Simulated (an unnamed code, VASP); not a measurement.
# Cross-check of BeTe between VASP and the unnamed code

Wanted: the spread between two codes on one cell, functional and k mesh. The cell is taken from a series of VASP runs on this material, whose earlier steps may have relaxed, scaled or displaced it; both programs get it as it stands.

Program: the unnamed code. Level of theory: plane waves, with VASP 6.6.1 beside it; relaxation of cell and atoms at PBEsol and relaxation of cell and atoms at PBEsol with D3(BJ). Results are calculated unless marked as measured.

### Step 1. The starting structure

It takes space group F-43m (No. 216, cubic). The conventional cell has a = 5.614 Å, b = 5.614 Å, c = 5.614 Å, α = 90.00°, β = 90.00°, γ = 90.00°. Te has 4 Be at 2.43 Å nearest. Be has 4 Te at 2.43 Å nearest. Farther neighbours and most contacts between anions are not listed.

### Step 2. The unnamed code: relaxation of cell and atoms, PBEsol

The unnamed code runs on its default PAW (the set named soft_2) files.

The relaxed volume is the usual yardstick between codes: its relative difference is about their pressure difference at one cell divided by the bulk modulus.

input.yaml

```yaml
crystal:
  lattice:
    - [0.0, 2.8067884888, 2.8067884888]
    - [2.8067884888, 0.0, 2.8067884888]
    - [2.8067884888, 2.8067884888, 0.0]
  atoms:
    - { symbol: Te, position: [0.25, 0.25, 0.25] }
    - { symbol: Be, position: [0.0, 0.0, 0.0] }
hamiltonian:
  xc: pbesol
  pseudopotentials: { kind: paw }
kpoints:
  mp_grid: { grid: [6, 6, 6] }
scf:
  occupations: { method: gaussian, width: 0.03 }
relax:
  f_tol: 0.01
  max_steps: 60
  cell: { stress_tol: 0.05 }
output:
  forces: true
  stress: true
```

Started as:

```sh
$ dft run input.yaml --threads 4 --pin off --max-ram 9216MiB --backend cpu --events-out ev --progress --plain --runs-dir out
```

Numbers of over 12 decimals in the logs are rounded to 6 here.

The log of the run:

```text
Engine: dft, x86_64-unknown-linux-gnu
Pseudopotentials: kind: paw
Pseudopotential: Te, paw, valence charge 16, recommended cutoff 420 eV (normal), Te.paw
Pseudopotential: Be, paw, valence charge 2, recommended cutoff 420 eV (normal), Be.paw
Functional definition: PBEsol
  exchange = pbesol_x
  correlation = pbesol_c
Crystal: 2 atoms, lattice volume = 44.224 Å³
Basis set: ecut = 420 eV, 869 PW (Γ), exchange–correlation on 54×54×54 points (8 copies of the dense FFT grid, shifted against one another)
Bands: 13, of which v1, the nominal top of the filled ones, is band 9 counted from 1 (8 counted from 0)
Symmetry: 24 space group operations
Space group: F-43m (ITA 216), of the structure as read, at distance tolerance 3.5e-5 Å
k-points: 16 of 216 (time reversal used)
Non-local potential: Te, projectors of the file, l = 0: 2, l = 1: 2, l = 2: 2, l = 3: 2
Non-local potential: Be, projectors of the file, l = 0: 2, l = 1: 2, l = 2: 1
PAW form: soft (Blöchl's): semilocal exchange-correlation on the pseudo side does not see the compensation charge
PAW frozen core: Te, regenerated for the run's functional, and the local potential with it (the file was generated under x = pbe(κ = 0.804, μ = 0.219515), c = pbe(β = 0.066725))
PAW frozen core: Be, regenerated for the run's functional, and the local potential with it (the file was generated under x = pbe(κ = 0.804, μ = 0.219515), c = pbe(β = 0.066725))
PAW one-centre angular grid: Te, 590 points (default); XC on 64 Gauss nodes
PAW one-centre angular grid: Be, 110 points (default); XC on 64 Gauss nodes
Initial density: superposition of atomic densities (neutral atoms: chi_scale 0, normalization atom), corrected by the library's trained network
Initial wavefunctions: pseudopotential atomic-orbital guess
Functional: x = pbesol(κ = 0.804, μ = 0.123457), c = pbesol(β = 0.046)
SCF iter   1: F=—  HF=-6992.560516 eV  |F-HF|=—  |Δ(HF+E_count)|=         —  Δρ=2.53e-3  dr2=4.00e-3  ethr=1.77e-3  ⟨swp⟩=6.8  Hψ=1338  notcnv=0
preconditioner: auto → none  [insulator: Δε(μ)=1.853 eV  Ē_g=10.334 eV  σ=0.030 eV  W_gap=1.00  n_scr=14 (ndim 8)  ℏωp=15.8 eV  f_vac=0.009  D(μ)=0.00/eV (n_scr^D=0)  ε∞_Penn≈3.3]
SCF iter   2: F=—  HF=-6992.559043 eV  |F-HF|=—  |Δ(HF+E_count)|=   1.47e-3  Δρ=9.16e-4  dr2=3.10e-4  ethr=2.22e-5  ⟨swp⟩=2.8  Hψ=506  notcnv=0
SCF iter   3: F=—  HF=-6992.558910 eV  |F-HF|=—  |Δ(HF+E_count)|=   1.33e-4  Δρ=3.31e-4  dr2=2.88e-5  ethr=1.72e-6  ⟨swp⟩=2.0  Hψ=352  notcnv=0
SCF iter   4: F=—  HF=-6992.558944 eV  |F-HF|=—  |Δ(HF+E_count)|=   3.39e-5  Δρ=1.04e-4  dr2=2.76e-6  ethr=1.60e-7  ⟨swp⟩=2.6  Hψ=275  notcnv=0
SCF iter   5: F=—  HF=-6992.558946 eV  |F-HF|=—  |Δ(HF+E_count)|=   2.18e-6  Δρ=1.79e-5  dr2=1.82e-7  ethr=1.53e-8  ⟨swp⟩=2.1  Hψ=337  notcnv=0
SCF iter   6: F=-6992.558946 eV  HF=-6992.558946 eV  |F-HF|=9.84e-9  |Δ(HF+E_count)|=   8.33e-8  Δρ=4.04e-6  dr2=9.60e-9  ethr=5.56e-10  ⟨swp⟩=4.6  Hψ=639  notcnv=0
SCF 1 converged in 6 iterations: F = -6992.558946 eV  dr2 = 9.60e-9
  greatest PAW one-centre occupation: 0.998 electrons in one spin orbital (limit 2), on the Te atom at site 0 (counted from 0), in its partial waves of l = 2
relax step   1: F+E_penalty+E_count = -6992.55894589 eV  Δ(F+E_penalty+E_count) = +0.000e0 eV  max|allowed force component| = 1.573e-16 eV/Å  Δτ_max = 0.0000 Å  P = -0.241 GPa  Ω = 44.224 Å³  (6 SCF iters, dr2 threshold 1.00e-7 eV, accepted)
[...]
relax step   2: F+E_penalty+E_count = -6992.55909799 eV  Δ(F+E_penalty+E_count) = -1.521e-4 eV  max|allowed force component| = 4.857e-17 eV/Å  Δτ_max = 0.0000 Å  P = +0.090 GPa  Ω = 43.981 Å³  energy of the carried Pulay correction = +3.625e-5 eV  (4 SCF iters, dr2 threshold 1.46e-7 eV, accepted)
[...]
relax step   3: F+E_penalty+E_count = -6992.55910652 eV  Δ(F+E_penalty+E_count) = -8.539e-6 eV  max|allowed force component| = 5.031e-17 eV/Å  Δτ_max = 0.0000 Å  P = -0.001 GPa  Ω = 44.047 Å³  energy of the carried Pulay correction = +2.639e-5 eV  (4 SCF iters, dr2 threshold 2.04e-8 eV, accepted)
[...]
relax step   4: F+E_penalty+E_count = -6992.55909291 eV  Δ(F+E_penalty+E_count) = +1.361e-5 eV  max|allowed force component| = 4.915e-17 eV/Å  Δτ_max = 0.0000 Å  P = -0.001 GPa  Ω = 44.047 Å³  stress off target by 8.33e-4 GPa  SCF on the basis re-selected at this cell (its energy is not comparable with the rows above)  (4 SCF iters)
basis re-selected at this cell: Δ(F+E_penalty+E_count) = +1.361e-5 eV, ΔP = -0.000 GPa vs the last step (what re-selecting the basis moved, of the pressure what is left beyond the Pulay correction that the steps carried, after the strain that the cell walked since its last selection, with what the two solves' SCF thresholds leave and, on support functions, any second-order correction that the steps lacked; it is no m [...]
SCF converged after 4 iterations
Free energy (F): -6992.559093 eV
Harris-Foulkes:  -6992.559093 eV  (|F-HF|=5.46e-12)
Internal energy: -6992.559093 eV  (E = F + TS)
E sigma→0 (E₀):  -6992.559093 eV
Fermi energy:    8.417290 eV
--- Per-component energies (eV) ---
  E_band       = -266.642315
  E_kinetic    = 200.523114
  E_local      = -1360.210235  (includes V_loc(G=0)·N_el)
  E_nonlocal   = -302.718233
  E_hartree    = 851.694665
  E_xc         = -142.536623
  E_vxc        = -124.508498  (∫ρ·V_xc dr)
  E_paw        = -4642.823213  (= ΣΔE_a)
  E_vpaw       = -383.117504  (= ΣTr[D̂ρ^β])
  E_aug_tail   = -0.000201  (compensation charges beyond the density's cutoff)
  E_ewald      = -1596.872712
  E_core_change = 0.384347  (= ΣΔE_core)
  E_smearing   = -0.000000  (= −TS)
  E_closure    = 0.000000  (closes the sum)
  Σ components = -6992.559093   (vs F -6992.559093, Δ=0.00e0)
--- Forces (eV/Å), atoms counted from 1 ---
  atom   1  Te    -0.00000000    -0.00000000    -0.00000000
  atom   2  Be     0.00000000    -0.00000000    -0.00000000
  max |Σ_I F_I| component: 1.24e-16 eV/Å
--- Stress (GPa, compression-positive) ---
       -0.000833      -0.000000      -0.000000
       -0.000000      -0.000833       0.000000
       -0.000000       0.000000      -0.000833
  P = ⅓ Tr σ = -0.0008 GPa (-0.008 kbar)
--- Relaxed structure (3 steps of the walk, 3 accepted, 1 SCFs on fresh bases) ---
  F+E_penalty+E_count = -6992.55909291 eV   max|allowed force component| = 4.915e-17 eV/Å   (the final SCF, on the basis selected at the relaxed cell)
  cell:  # Å, volume = 44.0468 Å³
    - [0, 2.803033, 2.803033]
    - [2.803033, 0, 2.803033]
    - [2.803033, 2.803033, 0]
  atoms:
    - { symbol: Te, position: [0.25, 0.25, 0.25] }
    - { symbol: Be, position: [0, 0, 0] }
```

Wall time 0.88 s (4 threads of Intel Xeon 6975P-C (Granite Rapids), shared host); peak memory 0.37 GiB; 2.5 s of CPU time.

### Step 3. VASP: relaxation of cell and atoms, PBEsol

The same cell, functional, mesh and smearing now go to VASP, with its own data sets and cutoff.

Lines of VASP's logs that name or quote its potential files are left out.

INCAR

```
SYSTEM = BeTe
PREC = Accurate
ENCUT = 450
EDIFF = 1E-06
NELM = 100
ISMEAR = 0
SIGMA = 0.03
LREAL = .FALSE.
ALGO = Normal
GGA = PS
NBANDS = 10
LORBIT = 11
LWAVE = .FALSE.
LCHARG = .FALSE.
KPAR = 2
IBRION = 2
NSW = 50
ISIF = 3
EDIFFG = -0.004
```

POSCAR

```
BeTe
1.0
    0.0000000000      2.8067884888      2.8067884888
    2.8067884888      0.0000000000      2.8067884888
    2.8067884888      2.8067884888      0.0000000000
Te Be
1 1
Direct
    0.2500000000      0.2500000000      0.2500000000
    0.0000000000      0.0000000000      0.0000000000
```

KPOINTS

```
Automatic mesh
0
Gamma
6 6 6
0 0 0
```

PAW data sets: Te and Be (PBE family, release 64).

Started as:

```sh
$ mpirun -np 2 vasp_std
```

The log of the run:

```text
[banner, memory and clock lines left out]
running    2 mpi-ranks, on    1 nodes
 distrk:  each k-point on    1 cores,    2 groups
 distr:  one band on    1 cores,    1 groups

 POSCAR found type information on POSCAR TeBe
 POSCAR found :  2 types and       2 ions
|                                                                             |
|               ----> ADVICE to this user running VASP <----                  |
|                                                                             |
|     You enforced a specific xc type in the INCAR file but a different       |
|     [... a line on the potential file left out ...]
|     I HOPE YOU KNOW WHAT YOU ARE DOING!                                     |
|                                                                             |

 LDA part: xc-table for (Slater+PW92), standard interpolation
 POSCAR, INCAR and KPOINTS ok, starting setup
 FFT: planning ... GRIDC
 FFT: planning ... GRID_SOFT
 FFT: planning ... GRID
 WAVECAR not read
 entering main loop
       N       E                     dE             d eps       ncg     rms          rms(c)
DAV:   1     0.164836289986E+02    0.16484E+02   -0.29526E+03   320   0.555E+02
DAV:   2    -0.747087754555E+01   -0.23955E+02   -0.22806E+02   430   0.881E+01
DAV:   3    -0.834340029157E+01   -0.87252E+00   -0.87139E+00   422   0.193E+01
DAV:   4    -0.835192048545E+01   -0.85202E-02   -0.85196E-02   384   0.218E+00
DAV:   5    -0.835209739939E+01   -0.17691E-03   -0.17691E-03   428   0.280E-01    0.399E+00
DAV:   6    -0.824577922649E+01    0.10632E+00   -0.10295E-01   364   0.135E+00    0.239E+00
DAV:   7    -0.820832905620E+01    0.37450E-01   -0.10091E-01   366   0.145E+00    0.414E-01
DAV:   8    -0.820839147177E+01   -0.62416E-04   -0.48702E-03   364   0.426E-01    0.855E-02
DAV:   9    -0.820849842807E+01   -0.10696E-03   -0.18234E-04   392   0.906E-02    0.233E-02
DAV:  10    -0.820851288475E+01   -0.14457E-04   -0.30421E-05   372   0.278E-02    0.116E-02
DAV:  11    -0.820851351076E+01   -0.62601E-06   -0.82659E-07   378   0.617E-03
   1 F= -.82085135E+01 E0= -.82085135E+01  d E =-.820851E+01
 curvature:   0.00 expect dE= 0.000E+00 dE for cont linesearch  0.000E+00
 trial: gam= 0.00000 g(F)=  0.148E-47 g(S)=  0.196E-05 ort = 0.000E+00 (trialstep = 0.100E+01)
 search vector abs. value=  0.196E-05
 reached required accuracy - stopping structural energy minimisation
```

From OUTCAR (step 3):

```text
ion  position               nearest neighbor table
   1  0.250  0.250  0.250-   2 2.43   2 2.43   2 2.43   2 2.43
   2  0.000  0.000  0.000-   1 2.43   1 2.43   1 2.43   1 2.43

  LATTYP: Found a face centered cubic cell.
 ALAT       =     5.6135769776

 Subroutine GETGRP returns: Found 24 space group operations
 (whereof 24 operations were pure point group operations)

The static configuration has the point symmetry T_d .

 Found     16 irreducible k-points:

   k-points           NKPTS =     16   k-points in BZ     NKDIM =     16   number of bands    NBANDS=     10

   dimension x,y,z NGX =    28 NGY =   28 NGZ =   28
   dimension x,y,z NGXF=    56 NGYF=   56 NGZF=   56

   ENCUT  =  450.0 eV  33.07 Ry    5.75 a.u.   6.87  6.87  6.87*2*pi/ulx,y,z

   NELECT =       8.0000    total number of electrons

 k-points in reciprocal lattice and weights: Automatic mesh
   0.00000000  0.00000000  0.00000000       0.005
   0.16666667  0.00000000  0.00000000       0.037
   0.33333333  0.00000000  0.00000000       0.037
   0.50000000  0.00000000  0.00000000       0.019
   0.16666667  0.16666667  0.00000000       0.028
   0.33333333  0.16666667  0.00000000       0.111
   0.50000000  0.16666667  0.00000000       0.111
  -0.33333333  0.16666667  0.00000000       0.111
  -0.16666667  0.16666667  0.00000000       0.056
[...]
-0.33333333  0.33333333  0.16666667       0.111
  -0.33333333  0.50000000  0.16666667       0.056

 average (electrostatic) potential at core
       1 -88.5125       2 -34.7890

 E-fermi :   5.2525

 k-point     1 :       0.0000    0.0000    0.0000
  band No.  band energies     occupation
      1      -7.2820      2.00000
      2       5.1163      2.00000
      3       5.1163      2.00000
      4       5.1163      2.00000
      5       8.7043      0.00000
      6       8.7043      0.00000
      7       8.7043      0.00000
      8       8.9175      0.00000
      9      13.3195      0.00000
    ...

 k-point     2 :       0.1667    0.0000    0.0000
  band No.  band energies     occupation
      1      -7.0187      2.00000
      2       3.0841      2.00000
      3       4.7294      2.00000
      4       4.7294      2.00000
      5       8.5568      0.00000
      6       9.2541      0.00000
      7       9.2541      0.00000
      8      10.9087      0.00000
      9      13.9300      0.00000
    ...

 k-point     3 :       0.3333    0.0000    0.0000
  band No.  band energies     occupation
      1      -6.3583      2.00000
      2       0.5831      2.00000
      3       4.1803      2.00000
      4       4.1803      2.00000
      5       8.2814      0.00000
      6       9.7033      0.00000
      7       9.7033      0.00000
      8      12.7942      0.00000
      9      14.3978      0.00000
    ...

  Total        0.0052108      0.0052108      0.0052108     -0.0000000      0.0000000     -0.0000000
  in kB        0.1887787      0.1887787      0.1887787     -0.0000000      0.0000000     -0.0000000
  external PRESSURE =       0.1887787 kB  Pullay stress =       0.0000000 kB

  energy-cutoff  :      450.00
  volume of cell :       44.22
      direct lattice vectors                 reciprocal lattice vectors
     0.000000000  2.806788489  2.806788489    -0.178139536  0.178139536  0.178139536
     2.806788489  0.000000000  2.806788489     0.178139536 -0.178139536  0.178139536
     2.806788489  2.806788489  0.000000000     0.178139536  0.178139536 -0.178139536

 POSITION                                       TOTAL-FORCE (eV/Angst)
 -----------------------------------------------------------------------------------
      1.40339      1.40339      1.40339         0.000000      0.000000      0.000000
      0.00000      0.00000      0.00000        -0.000000     -0.000000     -0.000000
 -----------------------------------------------------------------------------------
    total drift:                                0.000000      0.000000      0.000000

  FREE ENERGIE OF THE ION-ELECTRON SYSTEM (eV)
  ---------------------------------------------------
  free  energy   TOTEN  =        -8.2085135108 eV

  energy  without entropy=       -8.2085135108  energy(sigma->0) =       -8.20851351

 reached required accuracy - stopping structural energy minimisation

 total charge
# of ion       s       p       d       tot
------------------------------------------
    1        1.332   2.143   0.033   3.509
    2        0.372   0.579   0.000   0.951
--------------------------------------------------
tot          1.705   2.722   0.033   4.460

[... 3 further parts left out ...]
```

The run keeps the 24 symmetry operations of its start, so it cannot find a distortion of lower symmetry.

[end of part 1 of 2]

[Lines on the potential files, build, host, timing and source positions are cut from VASP's logs without a mark.]

[Logs are printed without paths, hosts, clocks, repeated set-up lines and the standing remarks that a program may print on its own settings, such as how far it seeks lower states.]

[Hosts, paths, dates, database ids (printed as entryN), source tags and the programs' standing remarks are cut or masked in the printed files.]
